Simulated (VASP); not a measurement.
## YNi2B2C: how numerical settings change the zone-centre modes

Aim: test the modes of YNi2B2C against the numerical settings. The starting structure is a computed structure from the Materials Project.

Calculated with VASP 6.6.1; Kohn-Sham DFT with plane waves and PAW; LDA+U (Ni d 6.2 eV).

## 1. Starting point

The structure is tetragonal, space group I4/mmm (No. 139). The conventional cell has a = 3.549 Å, b = 3.549 Å, c = 10.373 Å, α = 90.00°, β = 90.00°, γ = 90.00°. Y has 4 C at 2.51 Å and 8 B at 2.92 Å nearest. Ni has 4 B at 2.09 Å nearest. C has 2 B at 1.49 Å and 4 Y at 2.51 Å nearest. B has 1 C at 1.49 Å and 4 Ni at 2.09 Å and 4 Y at 2.92 Å nearest. Farther neighbours are not listed.

## 2. Reference modes

The cell comes from a relaxation at this level, not shown (58.90 Å³).

INCAR

```
SYSTEM = YNi2B2C
PREC = Accurate
ENCUT = 520
EDIFF = 1E-08
NELM = 100
ISMEAR = 0
SIGMA = 0.05
LREAL = .FALSE.
ALGO = Normal
GGA = CA
NBANDS = 31
ISPIN = 2
MAGMOM = 0 1 1 0 0 0
LDAU = .TRUE.
LDAUTYPE = 2
LDAUL = -1 2 -1 -1
LDAUU = 0 6.2 0 0
LDAUJ = 0 0 0 0
LDAUPRINT = 1
LASPH = .TRUE.
LMAXMIX = 4
LORBIT = 11
LWAVE = .FALSE.
LCHARG = .FALSE.
KPAR = 8
IBRION = 6
NFREE = 2
POTIM = 0.015
NSW = 1
ISIF = 2
```

POSCAR

```
YNi2B2C
1.0
   -3.5209732691      0.0000000000      0.0000000000
    0.0000000000      3.5209732691      0.0000000000
    1.7604866346     -1.7604866346     -4.7507306791
Y Ni C B
1 2 1 2
Direct
    0.5000000000      0.5000000000      0.0000000000
    0.2500000000      0.7500000000      0.5000000000
    0.7500000000      0.2500000000      0.5000000000
    0.0000000000      0.0000000000      0.0000000000
    0.1564057319      0.1564057319      0.3128114639
    0.8435942681      0.8435942681      0.6871885361
```

KPOINTS

```
Automatic mesh
0
Gamma
8 8 8
0 0 0
```

The projector-augmented-wave data sets are Y_sv, Ni, C and B (LDA family, release 64).

Command:

```bash
$ mpirun -np 8 vasp_std
```

Output:

```text
[banner, memory and clock lines left out]
running    8 mpi-ranks, on    1 nodes
 distrk:  each k-point on    1 cores,    8 groups
 distr:  one band on    1 cores,    1 groups

 POSCAR found type information on POSCAR Y NiC B
 POSCAR found :  4 types and       6 ions
|                                                                             |
|           W    W    AA    RRRRR   N    N  II  N    N   GGGG   !!!           |
|           W    W   A  A   R    R  NN   N  II  NN   N  G    G  !!!           |
|           W    W  A    A  R    R  N N  N  II  N N  N  G       !!!           |
|           W WW W  AAAAAA  RRRRR   N  N N  II  N  N N  G  GGG   !            |
|           WW  WW  A    A  R   R   N   NN  II  N   NN  G    G                |
|           W    W  A    A  R    R  N    N  II  N    N   GGGG   !!!           |
|                                                                             |
|     For optimal performance we recommend to set                             |
|       NCORE = 2 up to number-of-cores-per-socket                            |
|     NCORE specifies how many cores store one orbital (NPAR=cpu/NCORE).      |
|     This setting can greatly improve the performance of VASP for DFT.       |
|     The default, NCORE=1 might be grossly inefficient on modern             |
|     multi-core architectures or massively parallel machines. Do your        |
|     Unfortunately you need to use the default for GW and RPA                |
|     calculations (for HF NCORE is supported but not extensively tested      |
|     yet).                                                                   |
|                                                                             |

 LDA part: xc-table for (Slater(with rela. corr.)+CA(PZ))
 , standard interpolation
 POSCAR, INCAR and KPOINTS ok, starting setup
 FFT: planning ... GRIDC
 FFT: planning ... GRID_SOFT
 FFT: planning ... GRID
 WAVECAR not read
 entering main loop
       N       E                     dE             d eps       ncg     rms          rms(c)
DAV:   1     0.282182429958E+03    0.28218E+03   -0.18960E+04  7324   0.158E+03
DAV:   2    -0.183746332475E+02   -0.30056E+03   -0.28457E+03  7484   0.362E+02
DAV:   3    -0.473801016635E+02   -0.29005E+02   -0.28215E+02  9582   0.117E+02
DAV:   4    -0.486573733695E+02   -0.12773E+01   -0.12685E+01 10273   0.207E+01
DAV:   5    -0.486864878421E+02   -0.29114E-01   -0.29098E-01  9605   0.284E+00    0.400E+01
DAV:   6    -0.496794085723E+02   -0.99292E+00   -0.75197E+01  9996   0.131E+02    0.312E+01
DAV:   7    -0.414339854064E+02    0.82454E+01   -0.37546E+01  9505   0.984E+01    0.219E+01
DAV:   8    -0.417536724622E+02   -0.31969E+00   -0.34599E+00  9216   0.111E+01    0.155E+01
DAV:   9    -0.416929684369E+02    0.60704E-01   -0.17994E+00  9386   0.190E+01    0.467E+00
DAV:  10    -0.416410573322E+02    0.51911E-01   -0.25586E-01  9377   0.802E+00    0.152E+00
DAV:  11    -0.416358613110E+02    0.51960E-02   -0.39985E-02 10834   0.245E+00    0.511E-01
DAV:  12    -0.416365984812E+02   -0.73717E-03   -0.62129E-03  8769   0.691E-01    0.340E-01
DAV:  13    -0.416362598853E+02    0.33860E-03   -0.20191E-03  9679   0.690E-01    0.700E-02
DAV:  14    -0.416362704434E+02   -0.10558E-04   -0.23475E-04  9481   0.154E-01    0.420E-02
DAV:  15    -0.416362755607E+02   -0.51172E-05   -0.20652E-05  9290   0.359E-02    0.202E-02
DAV:  16    -0.416362787286E+02   -0.31680E-05   -0.51870E-06 10528   0.214E-02    0.828E-03
DAV:  17    -0.416362802043E+02   -0.14757E-05   -0.35630E-06 10961   0.173E-02    0.431E-03
DAV:  18    -0.416362802297E+02   -0.25349E-07   -0.56279E-07  9204   0.696E-03    0.172E-03
DAV:  19    -0.416362802777E+02   -0.48048E-07   -0.16789E-07 11205   0.502E-03    0.928E-04
DAV:  20    -0.416362802786E+02   -0.83492E-09   -0.39510E-08  7214   0.167E-03
   1 F= -.41636280E+02 E0= -.41635196E+02  d E =-.216947E-02  mag=     0.0000
[... from here on, the cycles between the ionic steps are left out ...]
   2 F= -.41635242E+02 E0= -.41634156E+02  d E =-.217185E-02  mag=     0.0000
   3 F= -.41635242E+02 E0= -.41634156E+02  d E =-.217186E-02  mag=    -0.0000
   4 F= -.41635488E+02 E0= -.41634401E+02  d E =-.217278E-02  mag=    -0.0000
   5 F= -.41635488E+02 E0= -.41634401E+02  d E =-.217278E-02  mag=    -0.0000
   6 F= -.41634832E+02 E0= -.41633738E+02  d E =-.218776E-02  mag=     0.0000
   7 F= -.41634831E+02 E0= -.41633737E+02  d E =-.218777E-02  mag=     0.0000
   8 F= -.41635156E+02 E0= -.41634063E+02  d E =-.218517E-02  mag=     0.0000
   9 F= -.41635156E+02 E0= -.41634063E+02  d E =-.218518E-02  mag=     0.0000
  10 F= -.41635410E+02 E0= -.41634323E+02  d E =-.217271E-02  mag=     0.0000
  11 F= -.41635410E+02 E0= -.41634323E+02  d E =-.217272E-02  mag=     0.0000
  12 F= -.41630701E+02 E0= -.41629615E+02  d E =-.217184E-02  mag=     0.0000
  13 F= -.41630701E+02 E0= -.41629615E+02  d E =-.217184E-02  mag=     0.0000
  14 F= -.41635156E+02 E0= -.41634069E+02  d E =-.217276E-02  mag=    -0.0000
  15 F= -.41635156E+02 E0= -.41634069E+02  d E =-.217275E-02  mag=    -0.0000
  16 F= -.41632911E+02 E0= -.41631908E+02  d E =-.200726E-02  mag=    -0.0000
 Finite differences progress:
  Degree of freedom:   8/  8
  Displacement:        1/  2
  Total:              15/ 16
 bond charge predicted
       N       E                     dE             d eps       ncg     rms          rms(c)
DAV:   1    -0.416348701690E+02   -0.19589E-02   -0.80716E-01  7358   0.434E+00    0.446E-01
DAV:   2    -0.416340801698E+02    0.79000E-03   -0.26353E-02  9368   0.150E+00    0.317E-01
DAV:   3    -0.416337018972E+02    0.37827E-03   -0.73860E-03  9010   0.124E+00    0.222E-01
DAV:   4    -0.416331189244E+02    0.58297E-03   -0.22484E-03  9712   0.704E-01    0.856E-02
DAV:   5    -0.416331167128E+02    0.22116E-05   -0.31696E-04  8508   0.105E-01    0.303E-02
DAV:   6    -0.416331179042E+02   -0.11914E-05   -0.17758E-05  9144   0.304E-02    0.114E-02
DAV:   7    -0.416331179020E+02    0.22128E-08   -0.27433E-06 10194   0.176E-02    0.423E-03
DAV:   8    -0.416331179629E+02   -0.60901E-07   -0.51876E-07  9788   0.557E-03    0.102E-03
DAV:   9    -0.416331179660E+02   -0.31127E-08   -0.79451E-08  8622   0.250E-03
  17 F= -.41633118E+02 E0= -.41631993E+02  d E =-.224917E-02  mag=    -0.0000
 Finite differences progress:
  Degree of freedom:   8/  8
  Displacement:        2/  2
  Total:              16/ 16
```

Elapsed: 6.2 min, on 8 MPI ranks of Intel Xeon 6975P-C (Granite Rapids), shared host; peak memory 6.8 GiB; 49 min of CPU time.

The logs omit lines about the potential files and the build; timing stands in the text.

(Continued in part 2 of 3.)

[Lines on the potential files, build, host, timing and source positions are cut from VASP's logs without a mark.]

[Logs are printed without paths, hosts, clocks, repeated set-up lines and the standing remarks that a program may print on its own settings, such as how far it seeks lower states.]

[Hosts, paths, dates, database ids (printed as entryN), source tags and the programs' standing remarks are cut or masked in the printed files.]
